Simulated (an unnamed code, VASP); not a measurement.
## AlN: VASP beside the unnamed code

Aim: how closely do two programs agree when they are given the same cell, functional and k mesh?

Calculated with the unnamed code; plane waves, with VASP 6.6.1 beside it; single point at PBEsol, single point at PBE and single point at r2SCAN with rVV10.

### Step 1. Set-up

Symmetry: P6_3mc, No. 186, hexagonal system. Conventional cell: a = 3.111 Å, b = 3.111 Å, c = 4.978 Å, α = 90.00°, β = 90.00°, γ = 120.00°. Nearest to Al lie 4 N at 1.89 to 1.92 Å. N has 4 Al at 1.89 to 1.92 Å nearest. Farther neighbours and most contacts between anions are not listed.

### Step 2. VASP: single point, PBEsol

A single point gives forces, pressure and levels at one fixed geometry, so differences don't come from the geometry; what else differs is listed under the comparison.

Lines of VASP's logs that name or quote its potential files are left out.

INCAR reads:

```
SYSTEM = AlN
PREC = Accurate
ENCUT = 520
EDIFF = 1E-05
NELM = 100
ISMEAR = 0
SIGMA = 0.05
LREAL = .FALSE.
ALGO = Normal
GGA = PS
NBANDS = 14
LORBIT = 11
LWAVE = .FALSE.
LCHARG = .FALSE.
KPAR = 8
```

POSCAR reads:

```
AlN
1.0
    3.1110000000      0.0000000000      0.0000000000
   -1.5555000000      2.6942050312      0.0000000000
    0.0000000000      0.0000000000      4.9780000000
Al N
2 2
Direct
    0.6666666667      0.3333333333      0.5000000000
    0.3333333333      0.6666666667      0.0000000000
    0.6666666667      0.3333333333      0.8850000000
    0.3333333333      0.6666666667      0.3850000000
```

KPOINTS reads:

```
Automatic mesh
0
Gamma
8 8 4
0 0 0
```

Potentials, in the order of the species: Al and N (PBE family, release 64).

Started as:

```
$ mpirun -np 8 vasp_std
```

Numbers of over 12 decimals in the logs are rounded to 6 here.

What it wrote:

```text
[banner, memory and clock lines left out]
running    8 mpi-ranks, on    1 nodes
 distrk:  each k-point on    1 cores,    8 groups
 distr:  one band on    1 cores,    1 groups

 POSCAR found type information on POSCAR AlN
 POSCAR found :  2 types and       4 ions
|                                                                             |
|           W    W    AA    RRRRR   N    N  II  N    N   GGGG   !!!           |
|           W    W   A  A   R    R  NN   N  II  NN   N  G    G  !!!           |
|           W    W  A    A  R    R  N N  N  II  N N  N  G       !!!           |
|           W WW W  AAAAAA  RRRRR   N  N N  II  N  N N  G  GGG   !            |
|           WW  WW  A    A  R   R   N   NN  II  N   NN  G    G                |
|           W    W  A    A  R    R  N    N  II  N    N   GGGG   !!!           |
|                                                                             |
|     For optimal performance we recommend to set                             |
|       NCORE = 2 up to number-of-cores-per-socket                            |
|     NCORE specifies how many cores store one orbital (NPAR=cpu/NCORE).      |
|     This setting can greatly improve the performance of VASP for DFT.       |
|     The default, NCORE=1 might be grossly inefficient on modern             |
|     multi-core architectures or massively parallel machines. Do your        |
|     Unfortunately you need to use the default for GW and RPA                |
|     calculations (for HF NCORE is supported but not extensively tested      |
|     yet).                                                                   |
|                                                                             |

|                                                                             |
|               ----> ADVICE to this user running VASP <----                  |
|                                                                             |
|     You enforced a specific xc type in the INCAR file but a different       |
|     [... a line on the potential file left out ...]
|     I HOPE YOU KNOW WHAT YOU ARE DOING!                                     |
|                                                                             |

 LDA part: xc-table for (Slater+PW92), standard interpolation
 POSCAR, INCAR and KPOINTS ok, starting setup
 FFT: planning ... GRIDC
 FFT: planning ... GRID_SOFT
 FFT: planning ... GRID
 WAVECAR not read
 entering main loop
       N       E                     dE             d eps       ncg     rms          rms(c)
DAV:   1     0.453803270323E+02    0.45380E+02   -0.74420E+03   840   0.102E+03
DAV:   2    -0.317322787814E+02   -0.77113E+02   -0.70287E+02  1126   0.204E+02
DAV:   3    -0.357365602405E+02   -0.40043E+01   -0.39875E+01  1098   0.496E+01
DAV:   4    -0.357654953675E+02   -0.28935E-01   -0.28929E-01   996   0.472E+00
DAV:   5    -0.357658612826E+02   -0.36592E-03   -0.36591E-03  1068   0.545E-01    0.117E+01
DAV:   6    -0.313581833297E+02    0.44077E+01   -0.11893E+01  1038   0.256E+01    0.425E+00
DAV:   7    -0.313460979010E+02    0.12085E-01   -0.70107E-01   918   0.589E+00    0.288E+00
DAV:   8    -0.313149727670E+02    0.31125E-01   -0.84590E-02  1026   0.264E+00    0.539E-01
DAV:   9    -0.313091454522E+02    0.58273E-02   -0.19018E-02  1134   0.102E+00    0.248E-01
DAV:  10    -0.313095358860E+02   -0.39043E-03   -0.17998E-03   954   0.287E-01    0.157E-01
DAV:  11    -0.313094507713E+02    0.85115E-04   -0.17430E-04  1074   0.101E-01    0.345E-02
DAV:  12    -0.313094493960E+02    0.13753E-05   -0.72228E-06   706   0.243E-02
   1 F= -.31309449E+02 E0= -.31309449E+02  d E =-.392388E-12
```

OUTCAR, selected parts (step 2):

```text
ion  position               nearest neighbor table
   1  0.667  0.333  0.500-   4 1.89   4 1.89   4 1.89   3 1.92   2 3.07   2 3.07   2 3.07   2 3.07
                             2 3.07   2 3.07
   2  0.333  0.667  0.000-   3 1.89   3 1.89   3 1.89   4 1.92   1 3.07   1 3.07   1 3.07   1 3.07
                             1 3.07   1 3.07
   3  0.667  0.333  0.885-   2 1.89   2 1.89   2 1.89   1 1.92
   4  0.333  0.667  0.385-   1 1.89   1 1.89   1 1.89   2 1.92

  LATTYP: Found a hexagonal cell.
 ALAT       =     3.1110000000
 C/A-ratio  =     1.6001285760

 Subroutine GETGRP returns: Found 12 space group operations
 (whereof  6 operations were pure point group operations)

The static configuration has the point symmetry C_3v.
 The point group associated with its full space group is C_6v.

 Found     30 irreducible k-points:

   k-points           NKPTS =     30   k-points in BZ     NKDIM =     30   number of bands    NBANDS=     14

   dimension x,y,z NGX =    24 NGY =   24 NGZ =   40
   dimension x,y,z NGXF=    48 NGYF=   48 NGZF=   80

   ENCUT  =  520.0 eV  38.22 Ry    6.18 a.u.   5.78  5.78  9.26*2*pi/ulx,y,z

   NELECT =      16.0000    total number of electrons

 k-points in reciprocal lattice and weights: Automatic mesh
   0.00000000  0.00000000  0.00000000       0.004
   0.12500000 -0.00000000  0.00000000       0.023
   0.25000000 -0.00000000  0.00000000       0.023
   0.37500000 -0.00000000  0.00000000       0.023
   0.50000000 -0.00000000  0.00000000       0.012
   0.12500000  0.12500000  0.00000000       0.023
   0.25000000  0.12500000  0.00000000       0.047
   0.37500000  0.12500000  0.00000000       0.047
   0.25000000  0.25000000  0.00000000       0.023
[...]
0.25000000  0.25000000  0.50000000       0.023
   0.37500000  0.25000000  0.50000000       0.023

 average (electrostatic) potential at core
       1 -71.3548       2 -71.3548       3 -59.9875       4 -59.9875

 E-fermi :   6.3485

 k-point     1 :       0.0000    0.0000    0.0000
  band No.  band energies     occupation
    ...
      4       5.1780      2.00000
      5       5.1780      2.00000
      6       5.8337      2.00000
      7       5.8337      2.00000
      8       6.1279      2.00000
      9      10.2180      0.00000
     10      12.6588      0.00000
     11      16.6291      0.00000
     12      17.1094      0.00000
     13      17.1094      0.00000
    ...

 k-point     2 :       0.1250   -0.0000    0.0000
  band No.  band energies     occupation
    ...
      4       4.3022      2.00000
      5       4.9335      2.00000
      6       5.0085      2.00000
      7       5.7970      2.00000
      8       6.0330      2.00000
      9      11.0464      0.00000
     10      13.3917      0.00000
     11      15.7772      0.00000
     12      16.0355      0.00000
     13      17.6763      0.00000
    ...

 k-point     3 :       0.2500   -0.0000    0.0000
  band No.  band energies     occupation
    ...
      4       2.5676      2.00000
      5       3.5758      2.00000
      6       4.4665      2.00000
      7       5.6336      2.00000
      8       5.6763      2.00000
      9      12.1790      0.00000
     10      13.5612      0.00000
     11      14.0915      0.00000
     12      16.0195      0.00000
     13      17.5118      0.00000
    ...

  Total        0.3015507      0.3015507     -0.2186679      0.0000000      0.0000000      0.0000000
  in kB       11.5793806     11.5793806     -8.3967262      0.0000000      0.0000000      0.0000000
  external PRESSURE =       4.9206783 kB  Pullay stress =       0.0000000 kB

  energy-cutoff  :      520.00
  volume of cell :       41.72
      direct lattice vectors                 reciprocal lattice vectors
     3.111000000  0.000000000  0.000000000     0.321440051  0.185583500  0.000000000
    -1.555500000  2.694205031  0.000000000     0.000000000  0.371167000  0.000000000
     0.000000000  0.000000000  4.978000000     0.000000000  0.000000000  0.200883889

 POSITION                                       TOTAL-FORCE (eV/Angst)
 -----------------------------------------------------------------------------------
      1.55550      0.89807      2.48900        -0.000000     -0.000000      0.177903
     -0.00000      1.79614      0.00000        -0.000000     -0.000000      0.177903
      1.55550      0.89807      4.40553        -0.000000      0.000000     -0.177903
     -0.00000      1.79614      1.91653         0.000000     -0.000000     -0.177903
 -----------------------------------------------------------------------------------
    total drift:                               -0.000000      0.000000      0.000691

  FREE ENERGIE OF THE ION-ELECTRON SYSTEM (eV)
  ---------------------------------------------------
  free  energy   TOTEN  =       -31.3094493960 eV

  energy  without entropy=      -31.3094493960  energy(sigma->0) =      -31.30944940

 total charge
# of ion       s       p       d       tot
------------------------------------------
    1        0.369   0.443   0.000   0.812
    2        0.369   0.443   0.000   0.812
    3        1.217   2.628   0.000   3.846
    4        1.217   2.628   0.000   3.846
--------------------------------------------------
tot          3.173   6.142   0.000   9.315

[... 3 further parts left out ...]
```

The run ends at a pressure of 0.49 GPa, with forces up to 0.18 eV/Å.

### Step 3. The unnamed code: single point, PBEsol

The unnamed code runs on its default PAW (the set named soft_2) files.

The same cell, functional, mesh and smearing now go to the unnamed code, which takes its cutoff from its data sets.

input.yaml reads:

```yaml
crystal:
  lattice:
    - [3.111, 0.0, 0.0]
    - [-1.5555, 2.6942050312, 0.0]
    - [0.0, 0.0, 4.978]
  atoms:
    - { symbol: Al, position: [0.6666666667, 0.3333333333, 0.5] }
    - { symbol: Al, position: [0.3333333333, 0.6666666667, 0.0] }
    - { symbol: "N", position: [0.6666666667, 0.3333333333, 0.885] }
    - { symbol: "N", position: [0.3333333333, 0.6666666667, 0.385] }
hamiltonian:
  xc: pbesol
  pseudopotentials: { kind: paw }
kpoints:
  mp_grid: { grid: [8, 8, 4] }
scf:
  occupations: { method: gaussian, width: 0.05 }
  n_extra_bands: 5
output:
  forces: true
  stress: true
  eigenvalues: true
```

Started as:

```
$ dft run input.yaml --threads 2 --pin off --max-ram 4608MiB --backend cpu --events-out ev --progress --plain --runs-dir out
```

What it wrote:

```text
scf.n_extra_bands = 5 over 8 filled bands (N_el = 16.0): the run solves 13 bands
Engine: dft, aarch64-unknown-linux-gnu
Pseudopotentials: kind: paw
Pseudopotential: Al, paw, valence charge 3, recommended cutoff 420 eV (normal), Al.paw
Pseudopotential: N, paw, valence charge 5, recommended cutoff 420 eV (normal), N.paw
Functional definition: PBEsol
  exchange = pbesol_x
  correlation = pbesol_c
Crystal: 4 atoms, lattice volume = 41.724 Å³
Basis set: ecut = 420 eV, 809 PW (Γ), exchange–correlation on 48×48×72 points (8 copies of the dense FFT grid, shifted against one another)
Bands: 13, of which v1, the nominal top of the filled ones, is band 8 counted from 1 (7 counted from 0)
Symmetry: 12 space group operations
Space group: P63mc (ITA 186), of the structure as read, at distance tolerance 3.5e-5 Å
k-points: 30 of 256 (time reversal used)
Non-local potential: Al, projectors of the file, l = 0: 2, l = 1: 2, l = 2: 1
Non-local potential: N, projectors of the file, l = 0: 2, l = 1: 2, l = 2: 1
PAW form: soft (Blöchl's): semilocal exchange-correlation on the pseudo side does not see the compensation charge
PAW frozen core: Al, regenerated for the run's functional, and the local potential with it (the file was generated under x = pbe(κ = 0.804, μ = 0.219515), c = pbe(β = 0.066725))
PAW frozen core: N, regenerated for the run's functional, and the local potential with it (the file was generated under x = pbe(κ = 0.804, μ = 0.219515), c = pbe(β = 0.066725))
PAW one-centre angular grid: Al, 110 points (default); XC on 64 Gauss nodes
PAW one-centre angular grid: N, 110 points (default); XC on 64 Gauss nodes
Initial density: superposition of atomic densities (neutral atoms: chi_scale 0, normalization atom), corrected by the library's trained network
Initial wavefunctions: pseudopotential atomic-orbital guess
Functional: x = pbesol(κ = 0.804, μ = 0.123457), c = pbesol(β = 0.046)
SCF iter   1: F=—  HF=-1811.927649 eV  |F-HF|=—  |Δ(HF+E_count)|=         —  Δρ=1.04e-2  dr2=4.78e-2  ethr=1.77e-3  ⟨swp⟩=5.5  Hψ=2464  notcnv=0
preconditioner: auto → none  [insulator: Δε(μ)=3.994 eV  Ē_g=13.639 eV  σ=0.050 eV  W_gap=1.00  n_scr=2 (ndim 8)  ℏωp=23.0 eV  f_vac=0.000  D(μ)=0.00/eV (n_scr^D=0)  ε∞_Penn≈3.8]
SCF iter   2: F=—  HF=-1811.914228 eV  |F-HF|=—  |Δ(HF+E_count)|=   1.34e-2  Δρ=1.71e-3  dr2=1.48e-3  ethr=2.99e-4  ⟨swp⟩=2.9  Hψ=884  notcnv=0  defer=23
SCF iter   3: F=—  HF=-1811.913875 eV  |F-HF|=—  |Δ(HF+E_count)|=   3.53e-4  Δρ=4.66e-4  dr2=4.76e-5  ethr=9.24e-6  ⟨swp⟩=2.6  Hψ=586  notcnv=0  defer=26
SCF iter   4: F=—  HF=-1811.913734 eV  |F-HF|=—  |Δ(HF+E_count)|=   1.40e-4  Δρ=1.57e-5  dr2=4.08e-8  ethr=6.25e-10  ⟨swp⟩=7.4  Hψ=2387  notcnv=0
iter 5 did not close the SCF: its close was put off for the readings that it lacked (scf_convergence_deferred on its scf_iter line)
SCF iter   5: F=-1811.913734 eV  HF=-1811.913734 eV  |F-HF|=5.33e-10  |Δ(HF+E_count)|=   1.50e-8  Δρ=2.37e-6  dr2=8.14e-10  ethr=2.55e-10  ⟨swp⟩=2.0  Hψ=541  notcnv=0
SCF iter   6: F=-1811.913734 eV  HF=-1811.913734 eV  |F-HF|=2.39e-11  |Δ(HF+E_count)|=  6.78e-10  Δρ=3.62e-7  dr2=3.87e-11  ethr=5.09e-12  ⟨swp⟩=1.3  Hψ=1134  notcnv=0
SCF 1 converged in 6 iterations: F = -1811.913734 eV  dr2 = 3.87e-11
  greatest PAW one-centre occupation: 0.785 electrons in one spin orbital (limit 2), on the N atom at site 3 (counted from 0), in its partial waves of l = 0
SCF converged after 6 iterations
Free energy (F): -1811.913734 eV
Harris-Foulkes:  -1811.913734 eV  (|F-HF|=2.39e-11)
Internal energy: -1811.913734 eV  (E = F + TS)
E sigma→0 (E₀):  -1811.913734 eV
Fermi energy:    9.157524 eV
--- Per-component energies (eV) ---
  E_band       = 28.922585
  E_kinetic    = 317.755248
  E_local      = -445.649925  (includes V_loc(G=0)·N_el)
  E_nonlocal   = 111.318450
  E_hartree    = 153.576783
  E_xc         = -201.456158
  E_vxc        = -215.024995  (∫ρ·V_xc dr)
  E_paw        = -1155.517836  (= ΣΔE_a)
  E_vpaw       = -46.629940  (= ΣTr[D̂ρ^β])
  E_aug_tail   = 0.000187  (compensation charges beyond the density's cutoff)
  E_ewald      = -592.034960
  E_core_change = 0.094476  (= ΣΔE_core)
  E_smearing   = -0.000000  (= −TS)
  E_closure    = 0.000000  (closes the sum)
  Σ components = -1811.913734   (vs F -1811.913734, Δ=0.00e0)
--- Forces (eV/Å), atoms counted from 1 ---
  atom   1  Al     0.00000000     0.00000000     0.17669001
  atom   2  Al    -0.00000000    -0.00000000     0.17669001
  atom   3  N      0.00000000    -0.00000000    -0.17668992
  atom   4  N     -0.00000000     0.00000000    -0.17668992
  max |Σ_I F_I| component: 1.73e-7 eV/Å
--- Stress (GPa, compression-positive) ---
        1.222536       0.000000       0.000000
       -0.000000       1.222536       0.000000
        0.000000       0.000000      -0.754098
  P = ⅓ Tr σ = 0.5637 GPa (5.637 kbar)
--- Band table (eV; the first three rows and the last of 30) ---
  k-point 0: bands = [... 4 lower, 6.1704, 6.8261, 6.8261, 7.1207, 11.1943, 13.6448, 17.6162, 18.0985, ... 1 higher]
  k-point 1: bands = [... 4 lower, 6.2616, 6.2616, 6.7251, 6.7251, 12.1723, 13.7681, 17.2711, 18.0694, ... 1 higher]
  k-point 2: bands = [... 4 lower, 6.4884, 6.4884, 6.4884, 6.4884, 13.4706, 13.4706, 17.2964, 17.2964, ... 1 higher]
  k-point 29: bands = [... 4 lower, 3.5121, 3.5121, 6.2547, 6.2547, 13.8160, 13.8160, 15.3936, 15.3936, ... 1 higher]
```

It took 1.8 s on 2 threads of Arm Neoverse N1, shared host; peak memory 0.28 GiB; 3.3 s of CPU time.

The run ends at a pressure of 0.56 GPa, with forces up to 0.18 eV/Å.

### Step 4. Differences

Known differences besides the potentials themselves: the cutoff is 420 eV in the unnamed code and 520 eV in VASP; the unnamed code makes its cores anew for this functional, VASP keeps those of its PBE data sets; VASP leaves aspherical gradient terms in its spheres out (LASPH is not set), the unnamed code keeps them. Total energies have different zeros and are not compared.

Both answers:

| quantity | unnamed code | VASP | difference |
| --- | --- | --- | --- |
| pressure (GPa) | 0.56 | 0.49 | +0.07 |
| pressure without the unnamed code's Pulay correction (GPa) | 0.04 | 0.49 | -0.45 |
| gap on the k mesh (eV) | 4.074 | 4.090 | -0.017 |

Forces (eV/Å; atoms numbered as in POSCAR):

| atom | unnamed code x, y, z | VASP x, y, z |
| --- | --- | --- |
| Al1 | 0.000, 0.000, 0.177 | 0.000, 0.000, 0.178 |
| Al2 | 0.000, 0.000, 0.177 | 0.000, 0.000, 0.178 |
| N3 | 0.000, 0.000, -0.177 | 0.000, 0.000, -0.178 |
| N4 | 0.000, 0.000, -0.177 | 0.000, 0.000, -0.178 |

The forces differ by 0.7 meV/Å r.m.s., which is 0.7 % of the r.m.s. force of 0.10 eV/Å (both taken over all components). A gap on the mesh is an upper bound, since the band edges may lie between its points. The unnamed code's pressure holds a Pulay correction of 0.52 GPa; VASP's holds none.

### Step 5. VASP: single point, PBE, volume scaled by 0.985

A single point gives forces, pressure and levels at one fixed geometry, so differences don't come from the geometry; what else differs is listed under the comparison. The cell compared in this pair holds 41.89 Å³, against 41.72 Å³ for the pair before.

The input asks for a relaxation, which ended at its first step since no free force or stress exceeded the threshold; so it serves as a single point.

INCAR reads:

```
SYSTEM = AlN
PREC = Accurate
ENCUT = 520
EDIFF = 1E-06
NELM = 100
ISMEAR = 0
SIGMA = 0.03
LREAL = .FALSE.
ALGO = Normal
GGA = PE
NBANDS = 14
LORBIT = 11
LWAVE = .FALSE.
LCHARG = .FALSE.
KPAR = 8
IBRION = 2
NSW = 30
ISIF = 4
EDIFFG = -0.01
```

POSCAR reads:

```
AlN
1.0
    3.1129172429      0.0000000000      0.0000000000
   -1.5564586215      2.6958654123      0.0000000000
    0.0000000000      0.0000000000      4.9912128929
Al N
2 2
Direct
    0.6666666667      0.3333333333      0.5017526443
    0.3333333333      0.6666666667      0.0017526443
    0.6666666667      0.3333333333      0.8832473557
    0.3333333333      0.6666666667      0.3832473557
```

KPOINTS is that of step 2.

Started as:

```
$ mpirun -np 8 vasp_std
```

What it wrote:

```text
[banner, memory and clock lines left out]
running    8 mpi-ranks, on    1 nodes
[...]
[... a notice as in an earlier step ...]

 LDA part: xc-table for (Slater+PW92), standard interpolation
 POSCAR, INCAR and KPOINTS ok, starting setup
[...]
entering main loop
       N       E                     dE             d eps       ncg     rms          rms(c)
DAV:   1     0.468805920660E+02    0.46881E+02   -0.75799E+03   840   0.103E+03
DAV:   2    -0.307721626043E+02   -0.77653E+02   -0.70722E+02  1194   0.202E+02
DAV:   3    -0.344857378614E+02   -0.37136E+01   -0.37018E+01  1152   0.474E+01
DAV:   4    -0.345117753114E+02   -0.26037E-01   -0.26031E-01   936   0.451E+00
[...]
DAV:  11    -0.297742242224E+02    0.11171E-03   -0.29178E-04  1044   0.131E-01    0.344E-02
DAV:  12    -0.297742268899E+02   -0.26676E-05   -0.14072E-05   966   0.337E-02    0.102E-02
DAV:  13    -0.297742266677E+02    0.22222E-06   -0.67445E-06  1104   0.196E-02
   1 F= -.29774227E+02 E0= -.29774227E+02  d E =-.297742E+02
[...]
reached required accuracy - stopping structural energy minimisation
```

From OUTCAR (step 5):

```text
  Total        0.8140595      0.8140595      0.7590175     -0.0000000      0.0000000     -0.0000000
  in kB       31.1382968     31.1382968     29.0329045     -0.0000000      0.0000000     -0.0000000
  external PRESSURE =      30.4364994 kB  Pullay stress =       0.0000000 kB

 POSITION                                       TOTAL-FORCE (eV/Angst)
 -----------------------------------------------------------------------------------
      1.55646      0.89862      2.50435         0.000000      0.000000     -0.006125
     -0.00000      1.79724      0.00875         0.000000     -0.000000     -0.006125
      1.55646      0.89862      4.40848        -0.000000      0.000000      0.006125
     -0.00000      1.79724      1.91287         0.000000     -0.000000      0.006125
 -----------------------------------------------------------------------------------
    total drift:                               -0.000000      0.000000      0.000606

  FREE ENERGIE OF THE ION-ELECTRON SYSTEM (eV)
  ---------------------------------------------------
  free  energy   TOTEN  =       -29.7742266677 eV

  energy  without entropy=      -29.7742266677  energy(sigma->0) =      -29.77422667

 reached required accuracy - stopping structural energy minimisation

[... 1 part as in an earlier step ...]

[... 2 further parts left out ...]
[key lines of the parts left out:]
E-fermi :   6.3224
```

(Continued in part 2 of 2.)

[Lines on the potential files, build, host, timing and source positions are cut from VASP's logs without a mark.]

[Logs are printed without paths, hosts, clocks, repeated set-up lines and the standing remarks that a program may print on its own settings, such as how far it seeks lower states.]

[Hosts, paths, dates, database ids (printed as entryN), source tags and the programs' standing remarks are cut or masked in the printed files.]
